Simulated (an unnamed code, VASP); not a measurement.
# CuF2 (CuF2 monolayer): VASP beside the unnamed code, part 2 of 3

Aim: how closely do two programs agree when they are given the same cell, functional and k mesh? The cell is taken from a series of runs on this material, whose earlier steps may have relaxed, scaled, displaced or heated it; both programs get it as it stands.

VASP 6.6.1 and the unnamed code.

So far: The structure; the unnamed code: single point, r2SCAN, DFT+U, pair 1.

**3. VASP: single point, r2SCAN, DFT+U, pair 1**

Level of this step: r2SCAN, DFT+U (Cu d 3.9 eV), spin-polarised from a ferromagnetic start; plane waves and PAW (Cu, F) (VASP).

The same cell, functional, mesh and smearing now go to VASP, with its own data sets.

Lines of VASP's logs that name or quote its potential files are left out.

INCAR

```
SYSTEM = CuF2
PREC = Accurate
ENCUT = 580
EDIFF = 1E-06
NELM = 200
ISMEAR = -1
SIGMA = 0.03
LREAL = .FALSE.
ALGO = Normal
METAGGA = R2SCAN
LASPH = .TRUE.
NBANDS = 36
ISPIN = 2
MAGMOM = 0.81 0.81 0.07 0.07 0.09 0.09
LDAU = .TRUE.
LDAUTYPE = 2
LDAUL = 2 -1
LDAUU = 3.9 0
LDAUJ = 0 0
LDAUPRINT = 1
LMAXMIX = 4
LORBIT = 11
LWAVE = .FALSE.
LCHARG = .FALSE.
ISIF = 2
GGA_COMPAT = .FALSE.
LMIXTAU = .TRUE.
KPAR = 2
```

POSCAR

```
CuF2
1.0
    3.5088301200      0.0000000000      0.0000000000
    0.0000000000      7.4655960000      0.0000000000
    0.0000000000      0.0000000000     15.0000000000
Cu F
2 4
Direct
    0.0000000000      0.0000000000      0.5000000000
    0.0000000000      0.5000000000      0.5000000000
    0.5000000000      0.0000000000      0.5000000000
    0.5000000000      0.5000000000      0.5000000000
    0.0000000000      0.2500000000      0.5000000000
    0.0000000000      0.7500000000      0.5000000000
```

KPOINTS

```
Automatic mesh
0
Gamma
7 4 1
0 0 0
```

Potentials, in the order of the species: Cu and F (PBE family, release 64).

On the command line:

```bash
$ mpirun -np 2 vasp_std
```

Numbers of over 12 decimals in the logs are rounded to 6 here.

The program printed:

```text
[banner, memory and clock lines left out]
running    2 mpi-ranks, on    1 nodes
 distrk:  each k-point on    1 cores,    2 groups
 distr:  one band on    1 cores,    1 groups

 POSCAR found type information on POSCAR CuF
 POSCAR found :  2 types and       6 ions
|                                                                             |
|               ----> ADVICE to this user running VASP <----                  |
|                                                                             |
|     You enforced a specific xc type in the INCAR file but a different       |
|     [... a line on the potential file left out ...]
|     I HOPE YOU KNOW WHAT YOU ARE DOING!                                     |
|                                                                             |

 LDA part: xc-table for (None), standard interpolation
 POSCAR, INCAR and KPOINTS ok, starting setup
 FFT: planning ... GRIDC
 FFT: planning ... GRID_SOFT
 FFT: planning ... GRID
 WAVECAR not read
 entering main loop
       N       E                     dE             d eps       ncg     rms          rms(c)
DAV:   1     0.558064664579E+03    0.55806E+03   -0.20226E+04  1728   0.124E+03
DAV:   2     0.553586986220E+02   -0.50271E+03   -0.44457E+03  2128   0.319E+02
DAV:   3    -0.527098745898E+02   -0.10807E+03   -0.10538E+03  2164   0.176E+02
DAV:   4    -0.581545740786E+02   -0.54447E+01   -0.54260E+01  2240   0.511E+01
DAV:   5    -0.582754880290E+02   -0.12091E+00   -0.12088E+00  2136   0.691E+00    0.144E+01
DAV:   6    -0.482434109123E+02    0.10032E+02   -0.28863E+01  2408   0.996E+01    0.584E+00
DAV:   7    -0.435797264845E+02    0.46637E+01   -0.54232E+00  2416   0.201E+01    0.337E+00
DAV:   8    -0.452156408703E+02   -0.16359E+01   -0.44100E-01  2368   0.124E+01    0.213E+00
DAV:   9    -0.424664804223E+02    0.27492E+01   -0.90397E-01  2340   0.131E+01    0.123E+00
DAV:  10    -0.423110262411E+02    0.15545E+00   -0.16818E-01  2572   0.441E+00    0.592E-01
DAV:  11    -0.423810265796E+02   -0.70000E-01   -0.51547E-02  2340   0.279E+00    0.178E-01
DAV:  12    -0.421571378890E+02    0.22389E+00   -0.23348E-02  1996   0.150E+00    0.116E-01
DAV:  13    -0.417931435873E+02    0.36399E+00   -0.12543E-01  1796   0.297E+00    0.139E-01
DAV:  14    -0.417876247164E+02    0.55189E-02   -0.59686E-02  1736   0.212E+00    0.161E-01
[...]
DAV:  30    -0.418090720912E+02   -0.24352E-04   -0.28491E-05  2404   0.789E-02    0.238E-02
DAV:  31    -0.418098458993E+02   -0.77381E-03   -0.19245E-04  2232   0.162E-01    0.172E-02
DAV:  32    -0.418100975079E+02   -0.25161E-03   -0.79775E-05  2312   0.126E-01    0.488E-03
DAV:  33    -0.418101971153E+02   -0.99607E-04   -0.30350E-05  1992   0.519E-02    0.334E-03
DAV:  34    -0.418102248957E+02   -0.27780E-04   -0.16109E-05  2024   0.409E-02    0.337E-03
DAV:  35    -0.418102288541E+02   -0.39584E-05   -0.50903E-06  1536   0.212E-02    0.282E-03
DAV:  36    -0.418102381911E+02   -0.93370E-05   -0.69299E-06  1592   0.292E-02    0.189E-03
DAV:  37    -0.418102371913E+02    0.99980E-06   -0.47068E-06  1528   0.239E-02
   1 F= -.41810237E+02 E0= -.41810237E+02  d E =-.223354E-11  mag=     2.0000
```

Parts of OUTCAR (step 3):

```text
ion  position               nearest neighbor table
   1  0.000  0.000  0.500-   3 1.75   3 1.75   6 1.87   5 1.87
   2  0.000  0.500  0.500-   4 1.75   4 1.75   6 1.87   5 1.87
   3  0.500  0.000  0.500-   1 1.75   1 1.75
   4  0.500  0.500  0.500-   2 1.75   2 1.75
   5  0.000  0.250  0.500-   1 1.87   2 1.87
   6  0.000  0.750  0.500-   1 1.87   2 1.87

  LATTYP: Found a simple orthorhombic cell.
 ALAT       =     3.5088301200
 B/A-ratio  =     2.1276595745
 C/A-ratio  =     4.2749291037

 Subroutine GETGRP returns: Found  8 space group operations
 (whereof  8 operations were pure point group operations)

The static configuration has the point symmetry D_2h.

 Found     12 irreducible k-points:

   k-points           NKPTS =     12   k-points in BZ     NKDIM =     12   number of bands    NBANDS=     36

   dimension x,y,z NGX =    28 NGY =   60 NGZ =  120
   dimension x,y,z NGXF=    56 NGYF=  120 NGZF=  240

   ENCUT  =  580.0 eV  42.63 Ry    6.53 a.u.   6.89 14.66 29.46*2*pi/ulx,y,z

   NELECT =      50.0000    total number of electrons

 k-points in reciprocal lattice and weights: Automatic mesh
   0.00000000  0.00000000  0.00000000       0.036
   0.14285714  0.00000000  0.00000000       0.071
   0.28571429  0.00000000  0.00000000       0.071
   0.42857143  0.00000000  0.00000000       0.071
   0.00000000  0.25000000  0.00000000       0.071
   0.14285714  0.25000000  0.00000000       0.143
   0.28571429  0.25000000  0.00000000       0.143
   0.42857143  0.25000000  0.00000000       0.143
   0.00000000  0.50000000  0.00000000       0.036
   0.14285714  0.50000000  0.00000000       0.071
   0.28571429  0.50000000  0.00000000       0.071
   0.42857143  0.50000000  0.00000000       0.071

atom =   1  type =  1  l = 2

 onsite density matrix

spin component  1

  0.9922 -0.0000 -0.0000  0.0000 -0.0000
 -0.0000  0.9806 -0.0000 -0.0000  0.0000
 -0.0000 -0.0000  0.9669 -0.0000 -0.0035
  0.0000 -0.0000 -0.0000  0.9852  0.0000
 -0.0000  0.0000 -0.0035  0.0000  1.0541

spin component  2

  0.9921 -0.0000  0.0000 -0.0000  0.0000
 -0.0000  0.9792  0.0000  0.0000  0.0000
  0.0000  0.0000  0.9573 -0.0000  0.0213
 -0.0000  0.0000 -0.0000  0.9840 -0.0000
  0.0000  0.0000  0.0213 -0.0000  0.2244

 occupancies and eigenvectors

  o =  0.2237  v =  0.0000  0.0000  0.0000  0.0000  0.0000  0.0000  0.0000 -0.0291  0.0000  0.9996      0.0000  0.0000  0.0000  0.0000  0.0000  0.0000  0.0000  0.0000  0.0000  0.0000
  o =  0.9579  v =  0.0000  0.0000  0.0000  0.0000  0.0000  0.0000 -0.0000 -0.9996  0.0000 -0.0291      0.0000  0.0000  0.0000  0.0000  0.0000  0.0000  0.0000  0.0000  0.0000  0.0000
  o =  0.9668  v =  0.0000 -0.0000  0.9992 -0.0000  0.0396  0.0000  0.0000  0.0000  0.0000  0.0000      0.0000  0.0000  0.0000  0.0000  0.0000  0.0000  0.0000  0.0000  0.0000  0.0000
  o =  0.9792  v =  0.0000  0.0000  0.0000  0.0000  0.0000  0.0000  1.0000 -0.0000 -0.0000  0.0000      0.0000  0.0000  0.0000  0.0000  0.0000  0.0000  0.0000  0.0000  0.0000  0.0000
  o =  0.9806  v =  0.0000 -1.0000 -0.0000 -0.0000 -0.0000  0.0000  0.0000  0.0000  0.0000  0.0000      0.0000  0.0000  0.0000  0.0000  0.0000  0.0000  0.0000  0.0000  0.0000  0.0000
  o =  0.9840  v =  0.0000  0.0000  0.0000  0.0000  0.0000  0.0000 -0.0000 -0.0000 -1.0000 -0.0000      0.0000  0.0000  0.0000  0.0000  0.0000  0.0000  0.0000  0.0000  0.0000  0.0000
  o =  0.9852  v =  0.0000  0.0000 -0.0000 -1.0000 -0.0000  0.0000  0.0000  0.0000  0.0000  0.0000      0.0000  0.0000  0.0000  0.0000  0.0000  0.0000  0.0000  0.0000  0.0000  0.0000
  o =  0.9921  v =  0.0000  0.0000  0.0000  0.0000  0.0000  1.0000  0.0000  0.0000  0.0000  0.0000      0.0000  0.0000  0.0000  0.0000  0.0000  0.0000  0.0000  0.0000  0.0000  0.0000
  o =  0.9922  v =  1.0000  0.0000  0.0000  0.0000  0.0000  0.0000  0.0000  0.0000  0.0000  0.0000      0.0000  0.0000  0.0000  0.0000  0.0000  0.0000  0.0000  0.0000  0.0000  0.0000
  o =  1.0543  v =  0.0000 -0.0000 -0.0396  0.0000  0.9992  0.0000  0.0000  0.0000  0.0000  0.0000      0.0000  0.0000  0.0000  0.0000  0.0000  0.0000  0.0000  0.0000  0.0000  0.0000

atom =   2  type =  1  l = 2

 onsite density matrix

spin component  1

  0.9922  0.0000  0.0000  0.0000  0.0000
  0.0000  0.9806 -0.0000 -0.0000 -0.0000
  0.0000 -0.0000  0.9669 -0.0000 -0.0035
  0.0000 -0.0000 -0.0000  0.9852  0.0000
  0.0000 -0.0000 -0.0035  0.0000  1.0541

spin component  2

  0.9921  0.0000  0.0000  0.0000  0.0000
  0.0000  0.9792  0.0000 -0.0000 -0.0000
  0.0000  0.0000  0.9573 -0.0000  0.0213
  0.0000 -0.0000 -0.0000  0.9840 -0.0000
  0.0000 -0.0000  0.0213 -0.0000  0.2244

 occupancies and eigenvectors

  o =  0.2237  v =  0.0000  0.0000  0.0000  0.0000  0.0000  0.0000 -0.0000  0.0291 -0.0000 -0.9996      0.0000  0.0000  0.0000  0.0000  0.0000  0.0000  0.0000  0.0000  0.0000  0.0000
  o =  0.9579  v =  0.0000  0.0000  0.0000  0.0000  0.0000  0.0000  0.0000 -0.9996 -0.0000 -0.0291      0.0000  0.0000  0.0000  0.0000  0.0000  0.0000  0.0000  0.0000  0.0000  0.0000
  o =  0.9668  v =  0.0000  0.0000  0.9992 -0.0000  0.0396  0.0000  0.0000  0.0000  0.0000  0.0000      0.0000  0.0000  0.0000  0.0000  0.0000  0.0000  0.0000  0.0000  0.0000  0.0000
  o =  0.9792  v =  0.0000  0.0000  0.0000  0.0000  0.0000  0.0000  1.0000  0.0000 -0.0000  0.0000      0.0000  0.0000  0.0000  0.0000  0.0000  0.0000  0.0000  0.0000  0.0000  0.0000
  o =  0.9806  v =  0.0000 -1.0000  0.0000 -0.0000 -0.0000  0.0000  0.0000  0.0000  0.0000  0.0000      0.0000  0.0000  0.0000  0.0000  0.0000  0.0000  0.0000  0.0000  0.0000  0.0000
  o =  0.9840  v =  0.0000  0.0000  0.0000  0.0000  0.0000  0.0000  0.0000 -0.0000  1.0000 -0.0000      0.0000  0.0000  0.0000  0.0000  0.0000  0.0000  0.0000  0.0000  0.0000  0.0000
  o =  0.9852  v =  0.0000  0.0000 -0.0000 -1.0000 -0.0000  0.0000  0.0000  0.0000  0.0000  0.0000      0.0000  0.0000  0.0000  0.0000  0.0000  0.0000  0.0000  0.0000  0.0000  0.0000
  o =  0.9921  v =  0.0000  0.0000  0.0000  0.0000  0.0000  1.0000  0.0000  0.0000  0.0000  0.0000      0.0000  0.0000  0.0000  0.0000  0.0000  0.0000  0.0000  0.0000  0.0000  0.0000
  o =  0.9922  v =  1.0000  0.0000  0.0000  0.0000  0.0000  0.0000  0.0000  0.0000  0.0000  0.0000      0.0000  0.0000  0.0000  0.0000  0.0000  0.0000  0.0000  0.0000  0.0000  0.0000
  o =  1.0543  v =  0.0000 -0.0000 -0.0396 -0.0000  0.9992  0.0000  0.0000  0.0000  0.0000  0.0000      0.0000  0.0000  0.0000  0.0000  0.0000  0.0000  0.0000  0.0000  0.0000  0.0000

 average (electrostatic) potential at core
       1 -81.2457       2 -81.2457       3 -87.8461       4 -87.8461       5 -87.0692
       6 -87.0692

 E-fermi :  -4.3803

 spin component 1
 k-point     1 :       0.0000    0.0000    0.0000
  band No.  band energies     occupation
    ...
     22      -7.7947      1.00000
     23      -7.3777      1.00000
     24      -7.2613      1.00000
     25      -6.9676      1.00000
     26      -6.8895      1.00000
     27      -0.3291      0.00000
     28       1.1143      0.00000
     29       1.5195      0.00000
     30       2.2855      0.00000
     31       2.7550      0.00000
    ...

 k-point     2 :       0.1429    0.0000    0.0000
  band No.  band energies     occupation
    ...
     22      -7.6222      1.00000
     23      -7.4543      1.00000
     24      -6.9613      1.00000
     25      -6.9157      1.00000
     26      -6.7594      1.00000
     27       0.0394      0.00000
     28       1.3189      0.00000
     29       1.7801      0.00000
     30       2.5390      0.00000
     31       2.8590      0.00000
    ...

 k-point     3 :       0.2857    0.0000    0.0000
  band No.  band energies     occupation
    ...
     22      -7.3633      1.00000
     23      -7.2871      1.00000
     24      -6.9470      1.00000
     25      -6.9358      1.00000
     26      -5.7454      1.00000
     27       1.0110      0.00000
     28       1.9096      0.00000
     29       2.5528      0.00000
     30       3.1007      0.00000
     31       3.2913      0.00000
    ...

 k-point     4 :       0.4286    0.0000    0.0000
  band No.  band energies     occupation
    ...
     22      -7.0334      1.00000
     23      -7.0327      1.00000
     24      -6.9354      1.00000
     25      -6.8090      1.00000
     26      -5.0972      1.00000
     27       2.2988      0.00000
     28       2.7457      0.00000
     29       3.2993      0.00000
     30       3.7488      0.00000
     31       4.3859      0.00000
    ...

 k-point     5 :       0.0000    0.2500    0.0000
  band No.  band energies     occupation
    ...
     22      -7.6639      1.00000
     23      -7.3586      1.00000
     24      -7.2956      1.00000
     25      -7.0742      1.00000
     26      -6.9527      1.00000
     27      -0.0857      0.00000
     28       1.2524      0.00000
     29       1.5297      0.00000
     30       1.6950      0.00000
     31       2.2747      0.00000
    ...

 k-point     6 :       0.1429    0.2500    0.0000
  band No.  band energies     occupation
    ...
     22      -7.6027      1.00000
     23      -7.2807      1.00000
     24      -7.0991      1.00000
     25      -7.0670      1.00000
     26      -6.7924      1.00000
     27       0.2583      0.00000
     28       1.4535      0.00000
     29       1.7909      0.00000
     30       1.9542      0.00000
     31       2.4313      0.00000
    ...

  Total       13.7807457      1.7536980     -0.1828229     -0.0000000      0.0000000      0.0000000
  in kB       56.1907999      7.1506792     -0.7454578     -0.0000000      0.0000000      0.0000000
  external PRESSURE =      20.8653404 kB  Pullay stress =       0.0000000 kB

  energy-cutoff  :      580.00
  volume of cell :      392.93
      direct lattice vectors                 reciprocal lattice vectors
     3.508830120  0.000000000  0.000000000     0.284995274  0.000000000  0.000000000
     0.000000000  7.465596000  0.000000000     0.000000000  0.133947779  0.000000000
     0.000000000  0.000000000 15.000000000     0.000000000  0.000000000  0.066666667

 POSITION                                       TOTAL-FORCE (eV/Angst)
 -----------------------------------------------------------------------------------
      0.00000      0.00000      7.50000         0.000000     -0.000000      0.000000
      0.00000      3.73280      7.50000        -0.000000     -0.000000      0.000000
      1.75442      0.00000      7.50000        -0.000000      0.000000     -0.000000
      1.75442      3.73280      7.50000        -0.000000      0.000000     -0.000000
      0.00000      1.86640      7.50000         0.000000      0.000000     -0.000000
      0.00000      5.59920      7.50000         0.000000      0.000000     -0.000000
 -----------------------------------------------------------------------------------
    total drift:                                0.000000      0.000000      0.000000

  FREE ENERGIE OF THE ION-ELECTRON SYSTEM (eV)
  ---------------------------------------------------
  free  energy   TOTEN  =       -41.8102371913 eV

  energy  without entropy=      -41.8102371913  energy(sigma->0) =      -41.81023719

 total charge
# of ion       s       p       d       tot
------------------------------------------
    1        0.363   0.452   9.094   9.910
    2        0.363   0.452   9.094   9.910
    3        1.732   4.457   0.000   6.189
    4        1.732   4.457   0.000   6.189
    5        1.731   4.413   0.000   6.143
    6        1.731   4.413   0.000   6.143
--------------------------------------------------
tot          7.652  18.644  18.188  44.484

 magnetization (x)
# of ion       s       p       d       tot
------------------------------------------
    1        0.010   0.011   0.842   0.862
    2        0.010   0.011   0.842   0.862
    3        0.006   0.061   0.000   0.068
    4        0.006   0.061   0.000   0.068
    5        0.007   0.075   0.000   0.082
    6        0.007   0.075   0.000   0.082
--------------------------------------------------
tot          0.045   0.295   1.684   2.024

[... 6 further parts left out ...]
```

The magnetic state follows from one typed start and may not be the lowest. The PAW data sets were made with PBE, which is usual practice but a small mismatch for other functionals.

**4. Comparison**

Known differences besides the potentials themselves: VASP starts from the moments at which the unnamed code ended; U acts on the PAW sphere in VASP and on atomic orbitals in the unnamed code, so only states and trends compare; VASP keeps PBE cores, the unnamed code makes them for the functional; the data sets hold 66 valence electrons in the unnamed code (on its default PAW (the set named soft_2) files) and 50 in VASP; the cutoff is 500 eV in the unnamed code and 580 eV in VASP; site moments are counted in spheres of each program's own size. Total energies have different zeros and are not compared.

Compared:

| quantity | unnamed code | VASP | difference |
| --- | --- | --- | --- |
| gap on the k mesh (eV) | 1.355 | 1.781 | -0.426 |
| total moment (μB) | 2.00 | 2.00 | 0.00 |
| moment on Cu1 (μB) | 0.81 | 0.86 | -0.06 |
| moment on Cu2 (μB) | 0.81 | 0.86 | -0.06 |
| moment on F6 (μB) | 0.09 | 0.08 | +0.01 |
| moment on F5 (μB) | 0.09 | 0.08 | +0.01 |
| moment on F4 (μB) | 0.07 | 0.07 | +0.01 |
| moment on F3 (μB) | 0.07 | 0.07 | +0.01 |

A gap on the mesh is an upper bound, since the band edges may lie between its points. Where the cell holds vacuum, a pressure given here is an average over it and none of the material.

**5. Further runs**

Further runs change the set-up of one program: the unnamed code's method, potentials or start, or VASP's data sets, cutoff or form of LDA. The table gives the unnamed code less VASP for each quantity, since a change that brings one quantity closer may part another.

| run | gap on the k mesh (eV) | total moment (μB) |
| --- | --- | --- |
| as above | -0.43 | 0 |
| VASP with the data sets Cu_sv_GW and F and a cutoff of 670 eV | -0.66 | 0 |

(Continued in part 3 of 3.)

[Lines on the potential files, build, host, timing and source positions are cut from VASP's logs without a mark.]

[Logs are printed without paths, hosts, clocks, repeated set-up lines and the standing remarks that a program may print on its own settings, such as how far it seeks lower states.]

[Hosts, paths, dates, database ids (printed as entryN), source tags and the programs' standing remarks are cut or masked in the printed files.]

[VASP runs that did not converge can be left out without a line of their own.]
